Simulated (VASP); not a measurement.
# AlInSbAs (P222_1) in VASP: single point with PBE

Aim: the single point of AlInSbAs with PBE.

Everything below comes from runs of VASP 6.6.1. Logs are shortened: lines on timing, memory, paths and dates and some standing lists are left out, and cuts for length are marked.

## (1) The cell of the first run

Symmetry: P222_1, No. 17, orthorhombic system. The conventional cell has a = 6.185 Å, b = 6.198 Å, c = 6.178 Å, α = 90.00°, β = 90.00°, γ = 90.00°. Al (site symmetry 2) has 2 As at 2.54 Å and 2 Sb at 2.69 Å within 3.3 Å. In (site symmetry 2) has 2 As at 2.70 Å and 2 Sb at 2.81 Å within 3.6 Å. Within 3.5 Å of Sb (site symmetry 2) lie 2 Al at 2.69 Å and 2 In at 2.81 Å. As (site symmetry 2) has 2 Al at 2.54 Å and 2 In at 2.70 Å within 3.3 Å.

## (2) Single point, PBE

INCAR reads:

```
  PREC = Accurate
  ENCUT = 520
  EDIFF = 1E-6
  ISMEAR = 0
  SIGMA = 0.01
  LREAL = False
  LASPH = True
  NELM = 100
  ALGO = Normal
  ISIF = 2
  LWAVE = False
  LCHARG = False
  GGA = PE
  NBANDS = 36
```

KPOINTS reads:

```
regular mesh
0
Gamma
  6 6 6
```

POSCAR reads:

```
AlInSbAs
1.0
    4.3681522468     -4.3681522468      0.0000000000
    4.3732299841      4.3732299841      0.0000000000
    0.0000000000      0.0000000000      6.1983767139
Al In Sb As
2 2 2 2
Direct
    0.0000000000      0.0219661670      0.0000000000
    0.5000000000      0.4780338330      0.0000000000
    0.0000000000      0.4871963386      0.5000000000
    0.5000000000      0.0128036614      0.5000000000
    0.2500000000      0.7500000000      0.2279118261
    0.7500000000      0.7500000000      0.7720881739
    0.7500000000      0.2500000000      0.2313010819
    0.2500000000      0.2500000000      0.7686989181
```

Potentials or basis: VASP PAW PBE potentials, release 64 (Al, In_d, Sb, As).

Launch:

```
cat potpaw_PBE.64/Al/POTCAR potpaw_PBE.64/In_d/POTCAR potpaw_PBE.64/Sb/POTCAR potpaw_PBE.64/As/POTCAR > POTCAR
mpirun -np 1 vasp_std > vasp.out
```

OUTCAR:

```text
PREC = Accurate
   ENCUT = 520
   EDIFF = 1E-6
   ISMEAR = 0
   LREAL = False
   LASPH = True
   NELM = 100
   ISIF = 2
   GGA = PE

 ion  position               nearest neighbor table
   1  0.000  0.022  0.000-   7 2.54   8 2.54   5 2.69   6 2.69
   2  0.500  0.478  0.000-   7 2.54   8 2.54   5 2.69   6 2.69
   3  0.000  0.487  0.500-   7 2.70   8 2.70   5 2.81   6 2.81
   4  0.500  0.013  0.500-   7 2.70   8 2.70   5 2.81   6 2.81
   5  0.250  0.750  0.228-   1 2.69   2 2.69   3 2.81   4 2.81
   6  0.750  0.750  0.772-   1 2.69   2 2.69   3 2.81   4 2.81
   7  0.750  0.250  0.231-   1 2.54   2 2.54   3 2.70   4 2.70
   8  0.250  0.250  0.769-   1 2.54   2 2.54   3 2.70   4 2.70

  LATTYP: Found a simple orthorhombic cell.
 ALAT       =     6.1775001499
 B/A-ratio  =     1.0011624451
 C/A-ratio  =     1.0033794518

  Lattice vectors:

 A1 = (   4.3681522468,  -4.3681522468,   0.0000000000)
 A2 = (   4.3732299841,   4.3732299841,   0.0000000000)
 A3 = (   0.0000000000,   0.0000000000,   6.1983767139)

Analysis of symmetry for initial positions (statically):
=====================================================================
 Subroutine PRICEL returns:
 Original cell was already a primitive cell.

 Routine SETGRP: Setting up the symmetry group for a
 simple orthorhombic supercell.

 Subroutine GETGRP returns: Found  4 space group operations
 (whereof  2 operations were pure point group operations)
 out of a pool of  8 trial point group operations.

The static configuration has the point symmetry C_2 .
 The point group associated with its full space group is D_2 .

Analysis of symmetry for dynamics (positions and initial velocities):
=====================================================================
 Subroutine PRICEL returns:
 Original cell was already a primitive cell.

 Routine SETGRP: Setting up the symmetry group for a
 simple orthorhombic supercell.

 Subroutine GETGRP returns: Found  4 space group operations
 (whereof  2 operations were pure point group operations)
 out of a pool of  8 trial point group operations.

The dynamic configuration has the point symmetry C_2 .
 The point group associated with its full space group is D_2 .

 Subroutine INISYM returns: Found  4 space group operations
 (whereof  2 operations are pure point group operations),
 and found     1 'primitive' translations

----------------------------------------------------------------------------------------

                                     Primitive cell
[... 110 lines left out ...]
   ISYM   =      2    0-nonsym 1-usesym 2-fastsym
   POTIM  = 0.5000    time-step for ionic-motion
   TEBEG  =    0.0;   TEEND  =   0.0 temperature during run
   PSTRESS=    0.0 pullay stress
   NELECT =      52.0000    total number of electrons
   NUPDOWN=      -1.0000    fix difference up-down
   EMIN   =  10.00;   EMAX   =-10.00  energy-range for DOS
   EFERMI =   0.00;   METHOD = LEGACY
   ISMEAR =     0;   SIGMA  =   0.01  broadening in eV -4-tet -1-fermi 0-gaus
   EFERMI_NEDOS =   21; number of points for ismear=-14 and -15
   IALGO  =     38    algorithm
   IMIX   =      4    mixing-type and parameters
     AMIX     =   0.40;   BMIX     =  1.00
     AMIX_MAG =   1.60;   BMIX_MAG =  1.00
  volume/ion in A,a.u.               =      29.60       199.76
  Fermi-wavevector in a.u.,A,eV,Ry     =   0.987658  1.866403 13.272053  0.975468
  Thomas-Fermi vector in A             =   2.119128
   LORBIT       =      0    0 simple, 1 ext, 2 COOP (PROOUT), +10 PAW based schemes
   GGA     = PE    functional components
   LHFCALC =     F    Hartree Fock is set to
   AEXX    =    0.0000 exact exchange contribution
   IVDW    =     0    specifies the selected vdW correction
   LEPSILON=     F    determine dielectric tensor
   LRPA    =     F    only Hartree local field effects (RPA)
 non-spin polarized calculation
 Gauss-broadening in eV      SIGMA  =   0.01
  energy-cutoff  :      520.00
  volume of cell :      236.81
 maximum number of plane-waves:      6422
 NGX is ok and might be reduce to    48
   NGX = 23   NGY = 23   NGZ = 23

 number of electron      51.9999978 magnetization

 Free energy of the ion-electron system (eV)
  ---------------------------------------------------
  ext. energy  EPLUGINS =         0.00000000
  ---------------------------------------------------
  free energy    TOTEN  =       -31.96191569 eV

  energy without entropy =      -31.96191563  energy(sigma->0) =      -31.96191566

 E-fermi :   4.3529     XC(G=0):  -8.6812

 val. band max:        4.3269948788   @ k =   0.0000   0.0000   0.0000
 cond. band min:       4.3788831451   @ k =   0.0000   0.0000   0.0000
 fundamental gap:      0.0518882662
 Fermi energy:         4.3529390704

 k-point     1 :       0.0000    0.0000    0.0000
  band No.  band energies     occupation
      1     -10.1244      2.00000
      2     -10.0992      2.00000
      3     -10.0980      2.00000
      4     -10.0418      2.00000
      5     -10.0359      2.00000
      6     -10.0080      2.00000
[... 925 lines left out ...]
     35       9.2120      0.00000
     36       9.2121      0.00000

 [... further k-points ...]

------------------------ aborting loop because EDIFF is reached ----------------------------------------

  FORCE on cell =-STRESS in cart. coord.  units (eV):
  Direction    XX          YY          ZZ          XY          YZ          ZX
  --------------------------------------------------------------------------------------
  -------------------------------------------------------------------------------------
  Total        0.1227058      0.1227058      0.1149214      0.0019173      0.0000000     -0.0000000
  in kB        0.8301710      0.8301710      0.7775056      0.0129717      0.0000000     -0.0000000
  external PRESSURE =       0.8126159 kB  Pullay stress =       0.0000000 kB

 VOLUME and BASIS-vectors are now :
 -----------------------------------------------------------------------------
  energy-cutoff  :      520.00
  volume of cell :      236.81
      direct lattice vectors                 reciprocal lattice vectors
     4.368152247 -4.368152247  0.000000000     0.114464875 -0.114464875  0.000000000
     4.373229984  4.373229984  0.000000000     0.114331970  0.114331970  0.000000000
     0.000000000  0.000000000  6.198376714     0.000000000  0.000000000  0.161332563

 POSITION                                       TOTAL-FORCE (eV/Angst)
 -----------------------------------------------------------------------------------
      0.09606      0.09606      0.00000         0.009080      0.009080      0.000000
      4.27463     -0.09352      0.00000        -0.009080     -0.009080      0.000000
      2.13062      2.13062      3.09919         0.003085      0.003085      0.000000
      2.24007     -2.12808      3.09919        -0.003085     -0.003085      0.000000
      4.37196      2.18788      1.41268         0.000000      0.000000      0.018858
      6.55604      0.00381      4.78569         0.000000     -0.000000     -0.018858
      4.36942     -2.18281      1.43369         0.000000      0.000000      0.005191
      2.18535      0.00127      4.76469         0.000000      0.000000     -0.005191
 -----------------------------------------------------------------------------------
    total drift:                               -0.000000      0.000000     -0.000000

  FREE ENERGIE OF THE ION-ELECTRON SYSTEM (eV)
  ---------------------------------------------------
  free  energy   TOTEN  =       -31.9619156916 eV

  energy  without entropy=      -31.9619156293  energy(sigma->0) =      -31.96191566
```

stdout:

```text
POSCAR found type information on POSCAR AlInSbAs
 POSCAR found :  4 types and       8 ions
 scaLAPACK will be used
 LDA part: xc-table for (Slater+PW92), standard interpolation
 POSCAR, INCAR and KPOINTS ok, starting setup
 FFT: planning ... GRIDC
 FFT: planning ... GRID_SOFT
 FFT: planning ... GRID
 WAVECAR not read
 entering main loop
```

It took 9.1 min on 1 thread of Intel Xeon 6975P-C (Granite Rapids), shared host; peak memory 0.69 GiB.

What came out:

```
Free energy            : -31.9619 eV
Pressure               : 0.1 GPa
Largest force          : 0.019 eV/Å
Band gap on the k mesh : 0.05 eV
```

Forces in eV/Å, atoms in the order of the input:
```
Al   0.009  0.009  0.000
Al  -0.009 -0.009  0.000
In   0.003  0.003  0.000
In  -0.003 -0.003  0.000
Sb   0.000  0.000  0.019
Sb   0.000  0.000 -0.019
As   0.000  0.000  0.005
As   0.000  0.000 -0.005
```

Caveat: semilocal functionals underestimate gaps, and a narrow one can read as zero; spin-orbit coupling is left out, which moves the levels of the heavy elements.
